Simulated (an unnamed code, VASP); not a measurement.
**Cross-check of AlP between VASP and the unnamed code**

Aim: how closely do two programs agree when they are given the same cell, functional and k mesh? The structure shown is the start of the unnamed-code relaxation below; VASP solves that cell, so the two are compared at the walk's first step.

Program: the unnamed code. Level of theory: plane waves, with VASP 6.6.1 beside it; PBE. Results are calculated unless marked as measured.

**1. The structure**

Symmetry: R3m, No. 160, trigonal system. Conventional cell: a = 3.777 Å, b = 3.777 Å, c = 9.641 Å, α = 90.00°, β = 90.00°, γ = 120.00°. Nearest to Al lie 4 P at 2.33 to 2.38 Å. Nearest to P lie 4 Al at 2.33 to 2.38 Å. Farther neighbours are not listed.

**2. The unnamed code: relaxation, PBE**

The unnamed code runs on its PAW soft_1 files.

The two programs are compared at the cell with which this relaxation starts, whose forces are those of its first step.

Contents of input.yaml:

```yaml
crystal:
  lattice:
    - [0.0748238227, 2.7457950041, 2.7457950041]
    - [2.7457950041, 0.0748238227, 2.7457950041]
    - [2.7457950041, 2.7457950041, 0.0748238227]
  atoms:
    - { symbol: Al, position: [-0.0015361292, -0.0015361292, -0.0015361292] }
    - { symbol: P, position: [0.7515361292, 0.7515361292, 0.7515361292] }
  conventional_axes: [[-1, 1, 0], [0, -1, 1], [1, 1, 1]]
kpoints:
  mp_grid: { grid: [12, 12, 12] }
hamiltonian:
  xc: pbe
  pseudopotentials: { kind: paw, paw: { folder: soft_1 } }
scf:
  occupations: { method: fixed }
output:
  forces: true
  stress: true
  eigenvalues: true
relax:
  adjacent_minimum: "off"
  f_tol: 0.001
  max_steps: 60
  cell: { stress_tol: 0.01, fix: [a, b, gamma] }
```

The run is started by

```bash
$ dft run input.yaml --threads 4 --pin off --max-ram 10240MiB --backend cpu --events-out ev --progress --plain --runs-dir out
```

Numbers of over 12 decimals in the logs are rounded to 6 here.

What it wrote:

```text
Engine: dft, aarch64-unknown-linux-gnu
Pseudopotentials: kind: paw
Pseudopotential: Al, paw, valence charge 3, recommended cutoff 420 eV (normal), soft_1/Al.paw
Pseudopotential: P, paw, valence charge 5, recommended cutoff 420 eV (normal), soft_1/P.paw
Functional definition: PBE
  parameter kappa = 0.804
  parameter beta = 0.066725
  exchange = pbe_x(kappa = kappa, mu = beta*pi^2/3)
  correlation = pbe_c(beta = beta)
Crystal: 2 atoms, lattice volume = 39.711 Å³
Basis set: ecut = 420 eV, 773 PW (Γ), exchange–correlation on 54×54×54 points (8 copies of the dense FFT grid, shifted against one another)
Bands: 8, of which v1, the nominal top of the filled ones, is band 4 counted from 1 (3 counted from 0)
Symmetry: 6 space group operations
Space group: R3m (ITA 160), of the structure as read, at distance tolerance 3.4e-5 Å
k-points: 189 of 1728 (time reversal used)
Non-local potential: Al, projectors of the file, l = 0: 2, l = 1: 2, l = 2: 1
Non-local potential: P, projectors of the file, l = 0: 2, l = 1: 2, l = 2: 1
PAW form: soft (Blöchl's): semilocal exchange-correlation on the pseudo side does not see the compensation charge
PAW one-centre angular grid: Al, 110 points (default); XC on 64 Gauss nodes
PAW one-centre angular grid: P, 110 points (default); XC on 64 Gauss nodes
Initial density: superposition of atomic densities (chi_scale 0.1, normalization cell, long waves kept (reshape's long-wave potential 0.00 eV rms))
Initial wavefunctions: pseudopotential atomic-orbital guess
Functional: x = pbe(κ = 0.804, μ = 0.219515), c = pbe(β = 0.066725)
SCF iter   1: F=—  HF=-1294.693738 eV  |F-HF|=—  |Δ(HF+E_count)|=         —  Δρ=4.61e-2  dr2=1.09e0  ethr=3.10e-3  ⟨swp⟩=5.3  Hψ=11157  notcnv=0  defer=367
preconditioner: auto → none  [insulator: Δε(μ)=2.009 eV  Ē_g=10.337 eV  n_scr=8 (ndim 8)  ℏωp=16.7 eV  f_vac=0.000  ε∞_Penn≈3.6]
SCF iter   2: F=—  HF=-1294.416343 eV  |F-HF|=—  |Δ(HF+E_count)|=   2.77e-1  Δρ=1.92e-2  dr2=1.02e-1  ethr=3.10e-3  ⟨swp⟩=3.3  Hψ=4313  notcnv=0  defer=360
SCF iter   3: F=—  HF=-1294.400381 eV  |F-HF|=—  |Δ(HF+E_count)|=   1.60e-2  Δρ=6.30e-3  dr2=1.24e-2  ethr=1.28e-3  ⟨swp⟩=1.8  Hψ=1728  notcnv=0  defer=367
SCF iter   4: F=—  HF=-1294.399121 eV  |F-HF|=—  |Δ(HF+E_count)|=   1.26e-3  Δρ=5.24e-4  dr2=8.99e-5  ethr=1.55e-4  ⟨swp⟩=3.0  Hψ=2392  notcnv=0  defer=373
SCF iter   5: F=—  HF=-1294.399183 eV  |F-HF|=—  |Δ(HF+E_count)|=   6.17e-5  Δρ=9.25e-5  dr2=2.62e-6  ethr=1.12e-6  ⟨swp⟩=2.3  Hψ=2574  notcnv=0  defer=361
SCF iter   6: F=—  HF=-1294.399184 eV  |F-HF|=—  |Δ(HF+E_count)|=   1.35e-6  Δρ=2.73e-5  dr2=1.78e-7  ethr=3.28e-8  ⟨swp⟩=2.7  Hψ=2315  notcnv=0  defer=370
SCF iter   7: F=-1294.399184 eV  HF=-1294.399184 eV  |F-HF|=3.47e-9  |Δ(HF+E_count)|=   1.59e-7  Δρ=4.21e-6  dr2=5.39e-9  ethr=1.25e-9  ⟨swp⟩=8.8  Hψ=11779  notcnv=0
SCF 1 converged in 7 iterations: F = -1294.399184 eV  dr2 = 5.39e-9
  greatest PAW one-centre occupation: 0.774 electrons in one spin orbital (limit 2), on the P atom at site 1 (counted from 0), in its partial waves of l = 0
relax step   1: F+E_penalty+E_count = -1294.39918417 eV  Δ(F+E_penalty+E_count) = +0.000e0 eV  max|allowed force component| = 6.894e-2 eV/Å  Δτ_max = 0.0000 Å  P = +4.623 GPa  Ω = 39.711 Å³  fix = [a, b, gamma]  reactions: a +6.606, b +6.606 GPa  (7 SCF iters, dr2 threshold 1.00e-7 eV, accepted)
[...]
relax step   2: F+E_penalty+E_count = -1294.40050875 eV  Δ(F+E_penalty+E_count) = -1.325e-3 eV  max|allowed force component| = 2.021e-2 eV/Å  Δτ_max = 0.0061 Å  P = +4.058 GPa  Ω = 39.916 Å³  energy of the carried Pulay correction = -1.852e-5 eV  fix = [a, b, gamma]  reactions: a +6.104, b +6.104 GPa  (4 SCF iters, dr2 threshold 2.00e-7 eV, accepted)
[...]
relax step   3: F+E_penalty+E_count = -1294.40056835 eV  Δ(F+E_penalty+E_count) = -5.960e-5 eV  max|allowed force component| = 2.081e-3 eV/Å  Δτ_max = 0.0017 Å  P = +3.986 GPa  Ω = 39.938 Å³  energy of the carried Pulay correction = -2.050e-5 eV  fix = [a, b, gamma]  reactions: a +5.999, b +5.999 GPa  (4 SCF iters, dr2 threshold 2.55e-8 eV, accepted)
[...]
relax step   4: F+E_penalty+E_count = -1294.40057008 eV  Δ(F+E_penalty+E_count) = -1.723e-6 eV  max|allowed force component| = 6.209e-6 eV/Å  Δτ_max = 0.0001 Å  P = +4.000 GPa  Ω = 39.932 Å³  energy of the carried Pulay correction = -1.995e-5 eV  fix = [a, b, gamma]  reactions: a +6.000, b +6.000 GPa  (3 SCF iters, dr2 threshold 3.97e-9 eV, accepted)
[...]
relax step   5: F+E_penalty+E_count = -1294.40059012 eV  Δ(F+E_penalty+E_count) = -2.004e-5 eV  max|allowed force component| = 3.983e-6 eV/Å  Δτ_max = 0.0000 Å  P = +4.001 GPa  Ω = 39.932 Å³  fix = [a, b, gamma]  reactions: a +6.000, b +6.000 GPa  stress off target by 1.55e-3 GPa on what of the cell is left free  SCF on the basis re-selected at this cell (its energy is not comparable with the rows above)  (6 SCF iters)
basis re-selected at this cell: Δ(F+E_penalty+E_count) = -2.004e-5 eV, ΔP = +0.001 GPa vs the last step (what re-selecting the basis moved, of the pressure what is left beyond the Pulay correction that the steps carried, after the strain that the cell walked since its last selection, with what the two solves' SCF thresholds leave and, on support functions, any second-order correction that the steps lacked; it is no m [...]
SCF converged after 6 iterations
Free energy (F): -1294.400590 eV
Harris-Foulkes:  -1294.400590 eV  (|F-HF|=0.00e0)
Internal energy: -1294.400590 eV  (E = F + TS)
E sigma→0 (E₀):  -1294.400590 eV
Fermi energy:    5.369892 eV
--- Per-component energies (eV) ---
  E_band       = 5.914371
  E_kinetic    = 92.819085
  E_local      = -76.912382  (includes V_loc(G=0)·N_el)
  E_nonlocal   = 42.795820
  E_hartree    = 24.740159
  E_xc         = -111.215798
  E_vxc        = -90.936841  (∫ρ·V_xc dr)
  E_paw        = -1027.814204  (= ΣΔE_a)
  E_vpaw       = -11.331627  (= ΣTr[D̂ρ^β])
  E_aug_tail   = -0.000002  (compensation charges beyond the density's cutoff)
  E_ewald      = -238.813267
  E_smearing   = -0.000000  (= −TS)
  E_closure    = -0.000000  (closes the sum)
  Σ components = -1294.400590   (vs F -1294.400590, Δ=0.00e0)
--- Forces (eV/Å), atoms counted from 1 ---
  atom   1  Al    -0.00000396    -0.00000396    -0.00000396
  atom   2  P      0.00000401     0.00000401     0.00000401
  max |Σ_I F_I| component: 5.32e-8 eV/Å
--- Stress (GPa, compression-positive) ---
        4.000676      -1.999565      -1.999565
       -1.999565       4.000676      -1.999565
       -1.999565      -1.999565       4.000676
  P = ⅓ Tr σ = 4.0007 GPa (40.007 kbar)
--- Band table (eV; the first three rows and the last of 189) ---
  k-point 0: bands = ["-6.3879", "4.9338", "5.3699", "5.3699", "8.4364", "9.6816", "10.0140", "10.0140"]
  k-point 1: bands = ["-6.3070", "4.6447", "4.9626", "5.2883", "8.6736", "9.8762", "10.1568", "10.1920"]
  k-point 2: bands = ["-6.0697", "3.4355", "4.7517", "5.0894", "8.7255", "10.0173", "10.4396", "11.1988"]
  k-point 188: bands = ["-4.8221", "-0.5126", "4.6904", "4.6904", "8.5174", "10.2945", "10.2945", "13.7502"]
--- Relaxed structure (4 steps of the walk, 4 accepted, 1 SCFs on fresh bases) ---
  F+E_penalty+E_count = -1294.40059012 eV   max|allowed force component| = 3.983e-6 eV/Å   (the final SCF, on the basis selected at the relaxed cell)
  cell:  # Å, volume = 39.9321 Å³
    - [0.085140, 2.756111, 2.756111]
    - [2.756111, 0.085140, 2.756111]
    - [2.756111, 2.756111, 0.085140]
  atoms:
    - { symbol: Al, position: [-0.00235614, -0.00235614, -0.00235614] }
    - { symbol: P, position: [0.752356, 0.752356, 0.752356] }
```

It took 11 s on 4 threads of Arm Neoverse V1, shared host; peak memory 0.41 GiB.

The column dr2 measures how far the density is from self-consistency, as an energy; F and HF (Harris–Foulkes) agree once it is small.

**3. VASP: single point, PBE, start cell, pair 1**

The same cell, functional and mesh now go to VASP, with its own data sets.

Lines of VASP's logs that name or quote its potential files are left out.

Contents of INCAR:

```
SYSTEM = AlP
PREC = Accurate
ENCUT = 400
EDIFF = 1E-06
NELM = 120
ISMEAR = 0
SIGMA = 0.01
LREAL = .FALSE.
ALGO = Normal
GGA = PE
NBANDS = 10
LORBIT = 11
LWAVE = .FALSE.
LCHARG = .FALSE.
ISIF = 2
LASPH = .TRUE.
GGA_COMPAT = .FALSE.
EFERMI = MIDGAP
KPAR = 2
```

Contents of POSCAR:

```
AlP
1.0
    0.0748240000      2.7457950000      2.7457950000
    2.7457950000      0.0748240000      2.7457950000
    2.7457950000      2.7457950000      0.0748240000
Al P
1 1
Direct
    0.9984638225      0.9984638225      0.9984638225
    0.7515360877      0.7515360877      0.7515360877
```

Contents of KPOINTS:

```
Automatic mesh
0
Gamma
12 12 12
0 0 0
```

PAW data sets: Al and P (PBE family, release 64).

The run is started by

```bash
$ mpirun -np 2 vasp_std
```

What it wrote:

```text
[banner, memory and clock lines left out]
running    2 mpi-ranks, on    1 nodes
 distrk:  each k-point on    1 cores,    2 groups
 distr:  one band on    1 cores,    1 groups

 POSCAR found type information on POSCAR AlP
 POSCAR found :  2 types and       2 ions
 LDA part: xc-table for (Slater+PW92), standard interpolation
 POSCAR, INCAR and KPOINTS ok, starting setup
 FFT: planning ... GRIDC
 FFT: planning ... GRID_SOFT
 FFT: planning ... GRID
 WAVECAR not read
 entering main loop
       N       E                     dE             d eps       ncg     rms          rms(c)
DAV:   1     0.818006007076E+01    0.81801E+01   -0.26761E+03  3916   0.483E+02
DAV:   2    -0.100449218300E+02   -0.18225E+02   -0.17472E+02  5070   0.830E+01
DAV:   3    -0.106914551421E+02   -0.64653E+00   -0.64551E+00  4818   0.155E+01
DAV:   4    -0.106960945522E+02   -0.46394E-02   -0.46390E-02  4610   0.156E+00
DAV:   5    -0.106961617859E+02   -0.67234E-04   -0.67233E-04  4710   0.169E-01    0.463E+00
DAV:   6    -0.103782432617E+02    0.31792E+00   -0.64396E-01  4148   0.323E+00    0.297E+00
DAV:   7    -0.103309142237E+02    0.47329E-01   -0.23846E-01  4578   0.214E+00    0.147E+00
DAV:   8    -0.103312436819E+02   -0.32946E-03   -0.16206E-02  4186   0.674E-01    0.215E-01
DAV:   9    -0.103311725545E+02    0.71127E-04   -0.73243E-04  4206   0.162E-01    0.876E-02
DAV:  10    -0.103313177275E+02   -0.14517E-03   -0.21728E-04  4190   0.856E-02    0.105E-02
DAV:  11    -0.103313225284E+02   -0.48009E-05   -0.23967E-05  4972   0.250E-02    0.133E-02
DAV:  12    -0.103313235439E+02   -0.10155E-05   -0.21287E-06  4066   0.853E-03    0.274E-03
DAV:  13    -0.103313237022E+02   -0.15823E-06   -0.32152E-07  2072   0.323E-03
   1 F= -.10331324E+02 E0= -.10331324E+02  d E =0.000000E+00
```

OUTCAR, selected parts (step 3):

```text
ion  position               nearest neighbor table
   1  0.998  0.998  0.998-   2 2.33   2 2.33   2 2.33   2 2.38
   2  0.752  0.752  0.752-   1 2.33   1 2.33   1 2.33   1 2.38

  LATTYP: Found a trigonal (rhomboedric) cell.
 ALAT       =     3.8838613512
 COS(alpha) =     0.5270547044

 Subroutine GETGRP returns: Found  6 space group operations
 (whereof  6 operations were pure point group operations)

The static configuration has the point symmetry C_3v.

 Found    189 irreducible k-points:

   k-points           NKPTS =    189   k-points in BZ     NKDIM =    189   number of bands    NBANDS=     10

   dimension x,y,z NGX =    28 NGY =   28 NGZ =   28
   dimension x,y,z NGXF=    56 NGYF=   56 NGZF=   56

   ENCUT  =  400.0 eV  29.40 Ry    5.42 a.u.   6.33  6.33  6.33*2*pi/ulx,y,z

   NELECT =       8.0000    total number of electrons

 k-points in reciprocal lattice and weights: Automatic mesh
   0.00000000  0.00000000  0.00000000       0.001
   0.08333333 -0.00000000 -0.00000000       0.003
   0.16666667  0.00000000  0.00000000       0.003
   0.25000000  0.00000000  0.00000000       0.003
   0.33333333  0.00000000  0.00000000       0.003
   0.41666667  0.00000000  0.00000000       0.003
   0.50000000  0.00000000  0.00000000       0.002
   0.08333333  0.08333333 -0.00000000       0.003
   0.16666667  0.08333333  0.00000000       0.007
[...]
-0.41666667  0.50000000  0.41666667       0.003
   0.50000000  0.50000000  0.50000000       0.001

 average (electrostatic) potential at core
       1 -74.7686       2 -82.3185

 E-fermi :   5.6115

 k-point     1 :       0.0000    0.0000    0.0000
  band No.  band energies     occupation
      1      -6.8396      2.00000
      2       4.5899      2.00000
      3       4.9227      2.00000
      4       4.9227      2.00000
      5       8.1169      0.00000
      6       9.2640      0.00000
      7       9.5908      0.00000
      8       9.5908      0.00000
      9      13.6846      0.00000
    ...

 k-point     2 :       0.0833   -0.0000   -0.0000
  band No.  band energies     occupation
      1      -6.7583      2.00000
      2       4.2359      2.00000
      3       4.5794      2.00000
      4       4.8415      2.00000
      5       8.3525      0.00000
      6       9.4613      0.00000
      7       9.7377      0.00000
      8       9.7701      0.00000
      9      13.3559      0.00000
    ...

 k-point     3 :       0.1667    0.0000    0.0000
  band No.  band energies     occupation
      1      -6.5199      2.00000
      2       2.9997      2.00000
      3       4.3890      2.00000
      4       4.6435      2.00000
      5       8.3752      0.00000
      6       9.6270      0.00000
      7      10.0342      0.00000
      8      10.7900      0.00000
      9      12.8988      0.00000
    ...

  Total        1.1246457      1.1246457      1.1246457     -0.4928365     -0.4928365     -0.4928365
  in kB       45.3745646     45.3745646     45.3745646    -19.8838107    -19.8838107    -19.8838107
  external PRESSURE =      45.3745646 kB  Pullay stress =       0.0000000 kB

  energy-cutoff  :      400.00
  volume of cell :       39.71
      direct lattice vectors                 reciprocal lattice vectors
     0.074824000  2.745795000  2.745795000    -0.189714161  0.184681517  0.184681517
     2.745795000  0.074824000  2.745795000     0.184681517 -0.189714161  0.184681517
     2.745795000  2.745795000  0.074824000     0.184681517  0.184681517 -0.189714161

 POSITION                                       TOTAL-FORCE (eV/Angst)
 -----------------------------------------------------------------------------------
      5.55786      5.55786      5.55786        -0.068261     -0.068261     -0.068261
      4.18336      4.18336      4.18336         0.068261      0.068261      0.068261
 -----------------------------------------------------------------------------------
    total drift:                                0.000027      0.000027      0.000027

  FREE ENERGIE OF THE ION-ELECTRON SYSTEM (eV)
  ---------------------------------------------------
  free  energy   TOTEN  =       -10.3313237022 eV

  energy  without entropy=      -10.3313237022  energy(sigma->0) =      -10.33132370

 total charge
# of ion       s       p       d       tot
------------------------------------------
    1        0.397   0.396   0.000   0.793
    2        1.010   1.613   0.000   2.623
--------------------------------------------------
tot          1.408   2.009   0.000   3.417

[... 3 further parts left out ...]
```

The run ends at a pressure of 4.54 GPa, with forces up to 0.12 eV/Å.

**4. Side by side**

Known differences besides the potentials themselves: fixed occupations in the unnamed code, narrow Gaussian smearing in VASP; the cutoff is 420 eV in the unnamed code and 400 eV in VASP. Total energies have different zeros and are not compared.

Forces (eV/Å; atoms numbered as in POSCAR):

| atom | unnamed code x, y, z | VASP x, y, z |
| --- | --- | --- |
| Al1 | -0.069, -0.069, -0.069 | -0.068, -0.068, -0.068 |
| P2 | 0.069, 0.069, 0.069 | 0.068, 0.068, 0.068 |

The forces differ by 0.7 meV/Å r.m.s., which is 1.0 % of the r.m.s. force of 0.068 eV/Å (both taken over all components).

**5. The unnamed code: relaxation, PBE**

The two programs are compared at the cell with which this relaxation starts, whose forces are those of its first step. The cell compared in this pair holds 39.11 Å³, against 39.71 Å³ for the pair before.

The structure compared here is the start of the unnamed-code relaxation; VASP solves that cell, so the two are compared at the walk's first step.

input.yaml, the sections that differ from step 2:

```yaml
crystal:
  lattice:
    - [0.1034972923, 2.7469326883, 2.7469326883]
    - [2.7469326883, 0.1034972923, 2.7469326883]
    - [2.7469326883, 2.7469326883, 0.1034972923]
  atoms:
    - { symbol: Al, position: [-0.0023561412, -0.0023561412, -0.0023561412] }
    - { symbol: P, position: [0.7523561412, 0.7523561412, 0.7523561412] }
  conventional_axes: [[-1, 1, 0], [0, -1, 1], [1, 1, 1]]
# kpoints, hamiltonian, scf, output, relax: as in step 2
```

The run is started by

```bash
$ dft run input.yaml --threads 4 --pin off --max-ram 10240MiB --backend cpu --events-out ev --progress --plain --runs-dir out
```

What it wrote:

```text
[...]
Crystal: 2 atoms, lattice volume = 39.113 Å³
Basis set: ecut = 420 eV, 761 PW (Γ), exchange–correlation on 54×54×54 points (8 copies of the dense FFT grid, shifted against one another)
Bands: 8, of which v1, the nominal top of the filled ones, is band 4 counted from 1 (3 counted from 0)
Symmetry: 6 space group operations
[...]
k-points: 189 of 1728 (time reversal used)
[...]
--- Band table (eV; the first three rows and the last of 189) ---
[...]
--- Relaxed structure (4 steps of the walk, 4 accepted, 1 SCFs on fresh bases) ---
[...]
cell:  # Å, volume = 39.3351 Å³
    - [0.114092, 2.757528, 2.757528]
    - [2.757528, 0.114092, 2.757528]
    - [2.757528, 2.757528, 0.114092]
  atoms:
    - { symbol: Al, position: [-0.00320482, -0.00320482, -0.00320482] }
    - { symbol: P, position: [0.753205, 0.753205, 0.753205] }
[key lines of the parts left out:]
SCF converged after 6 iterations
Free energy (F): -1294.364222 eV
Fermi energy:    5.586904 eV
P = ⅓ Tr σ = 5.4707 GPa (54.707 kbar)
```

The job ended after 10 s (4 threads of Arm Neoverse V1, shared host; peak memory 0.41 GiB).

**6. VASP: single point, PBE, start cell, pair 2**

The same cell, functional and mesh now go to VASP, with its own data sets.

INCAR is that of step 3.

Contents of POSCAR:

```
AlP
1.0
    0.1034970000      2.7469330000      2.7469330000
    2.7469330000      0.1034970000      2.7469330000
    2.7469330000      2.7469330000      0.1034970000
Al P
1 1
Direct
    0.9976438905      0.9976438905      0.9976438905
    0.7523560648      0.7523560648      0.7523560648
```

KPOINTS is that of step 3.

The run is started by

```bash
$ mpirun -np 2 vasp_std
```

What it wrote:

```text
[... set-up lines as in an earlier step ...]
 entering main loop
       N       E                     dE             d eps       ncg     rms          rms(c)
DAV:   1     0.822448282096E+01    0.82245E+01   -0.27111E+03  3932   0.484E+02
DAV:   2    -0.100327036468E+02   -0.18257E+02   -0.17459E+02  5014   0.840E+01
DAV:   3    -0.106663291020E+02   -0.63363E+00   -0.63278E+00  4758   0.155E+01
DAV:   4    -0.106710759202E+02   -0.47468E-02   -0.47464E-02  4610   0.160E+00
[...]
DAV:  11    -0.102949478644E+02   -0.68010E-05   -0.24714E-05  4878   0.265E-02    0.156E-02
DAV:  12    -0.102949490134E+02   -0.11490E-05   -0.28291E-06  4122   0.950E-03    0.317E-03
DAV:  13    -0.102949490733E+02   -0.59889E-07   -0.47672E-07  2026   0.369E-03
   1 F= -.10294949E+02 E0= -.10294949E+02  d E =0.000000E+00
```

OUTCAR, selected parts (step 6):

```text
  Total        1.4849223      1.4849223      1.4849223     -0.6688592     -0.6688592     -0.6688592
  in kB       60.8265586     60.8265586     60.8265586    -27.3983380    -27.3983380    -27.3983380
  external PRESSURE =      60.8265586 kB  Pullay stress =       0.0000000 kB

 POSITION                                       TOTAL-FORCE (eV/Angst)
 -----------------------------------------------------------------------------------
      5.58417      5.58417      5.58417        -0.075744     -0.075744     -0.075744
      4.21121      4.21121      4.21121         0.075744      0.075744      0.075744
 -----------------------------------------------------------------------------------
    total drift:                               -0.000034     -0.000034     -0.000034

  FREE ENERGIE OF THE ION-ELECTRON SYSTEM (eV)
  ---------------------------------------------------
  free  energy   TOTEN  =       -10.2949490733 eV

  energy  without entropy=      -10.2949490733  energy(sigma->0) =      -10.29494907

[... 1 part as in an earlier step ...]

[... 2 further parts left out ...]
[key lines of the parts left out:]
E-fermi :   5.7545
```

The run ends at a pressure of 6.08 GPa, with forces up to 0.13 eV/Å.

[end of part 1 of 2]

[Lines on the potential files, build, host, timing and source positions are cut from VASP's logs without a mark.]

[Logs are printed without paths, hosts, clocks, repeated set-up lines and the standing remarks that a program may print on its own settings, such as how far it seeks lower states.]

[Hosts, paths, dates, database ids (printed as entryN), source tags and the programs' standing remarks are cut or masked in the printed files.]

[VASP runs that did not converge can be left out without a line of their own.]
